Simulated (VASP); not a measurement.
ScBC, 6 atoms in the cell. The structure is hexagonal, space group P6_3/mmc (No. 194). The conventional cell has a = 2.916 Å, b = 2.916 Å, c = 7.316 Å, α = 90.00°, β = 90.00°, γ = 120.00°. Sc (site symmetry -3m) is surrounded by 6 B at 2.49 Å and 6 C at 2.49 Å. B (site symmetry -6m2) has 3 C at 1.68 Å as nearest neighbours. C (site symmetry -6m2) is surrounded by 3 B at 1.68 Å. The cell comes from a database or a generator and needn't be the stable form of this composition.

- Program: VASP 6.6.1
- Task: single point
- Functional: PBE
- Potentials or basis: VASP PAW PBE potentials, release 64 (Sc_sv, B, C)
- Cutoff: 520 eV
- k mesh: 9 × 9 × 3
- Occupations: tetrahedron
- Spin: no spin polarisation
- Dipole correction: no
- Further INCAR settings: ALGO = Normal; EDIFF = 1e-06; NBANDS = 27

Potentials or basis: VASP PAW PBE potentials, release 64 (Sc_sv, B, C).

The run is started by

```console
$ cat potpaw_PBE.64/Sc_sv/POTCAR potpaw_PBE.64/B/POTCAR potpaw_PBE.64/C/POTCAR > POTCAR
$ mpirun -np 1 vasp_std > vasp.out
```

Hardware: 1 thread of Intel(R) Xeon(R) 6975P-C (Granite Rapids), on a shared host.

Q: Estimate the wall time of this run.

A: Wall time 18 s on 1 thread of Intel(R) Xeon(R) 6975P-C (Granite Rapids), with other jobs on the host, peak memory 0.19 GiB. Counts: scf iterations 14, k points 24.
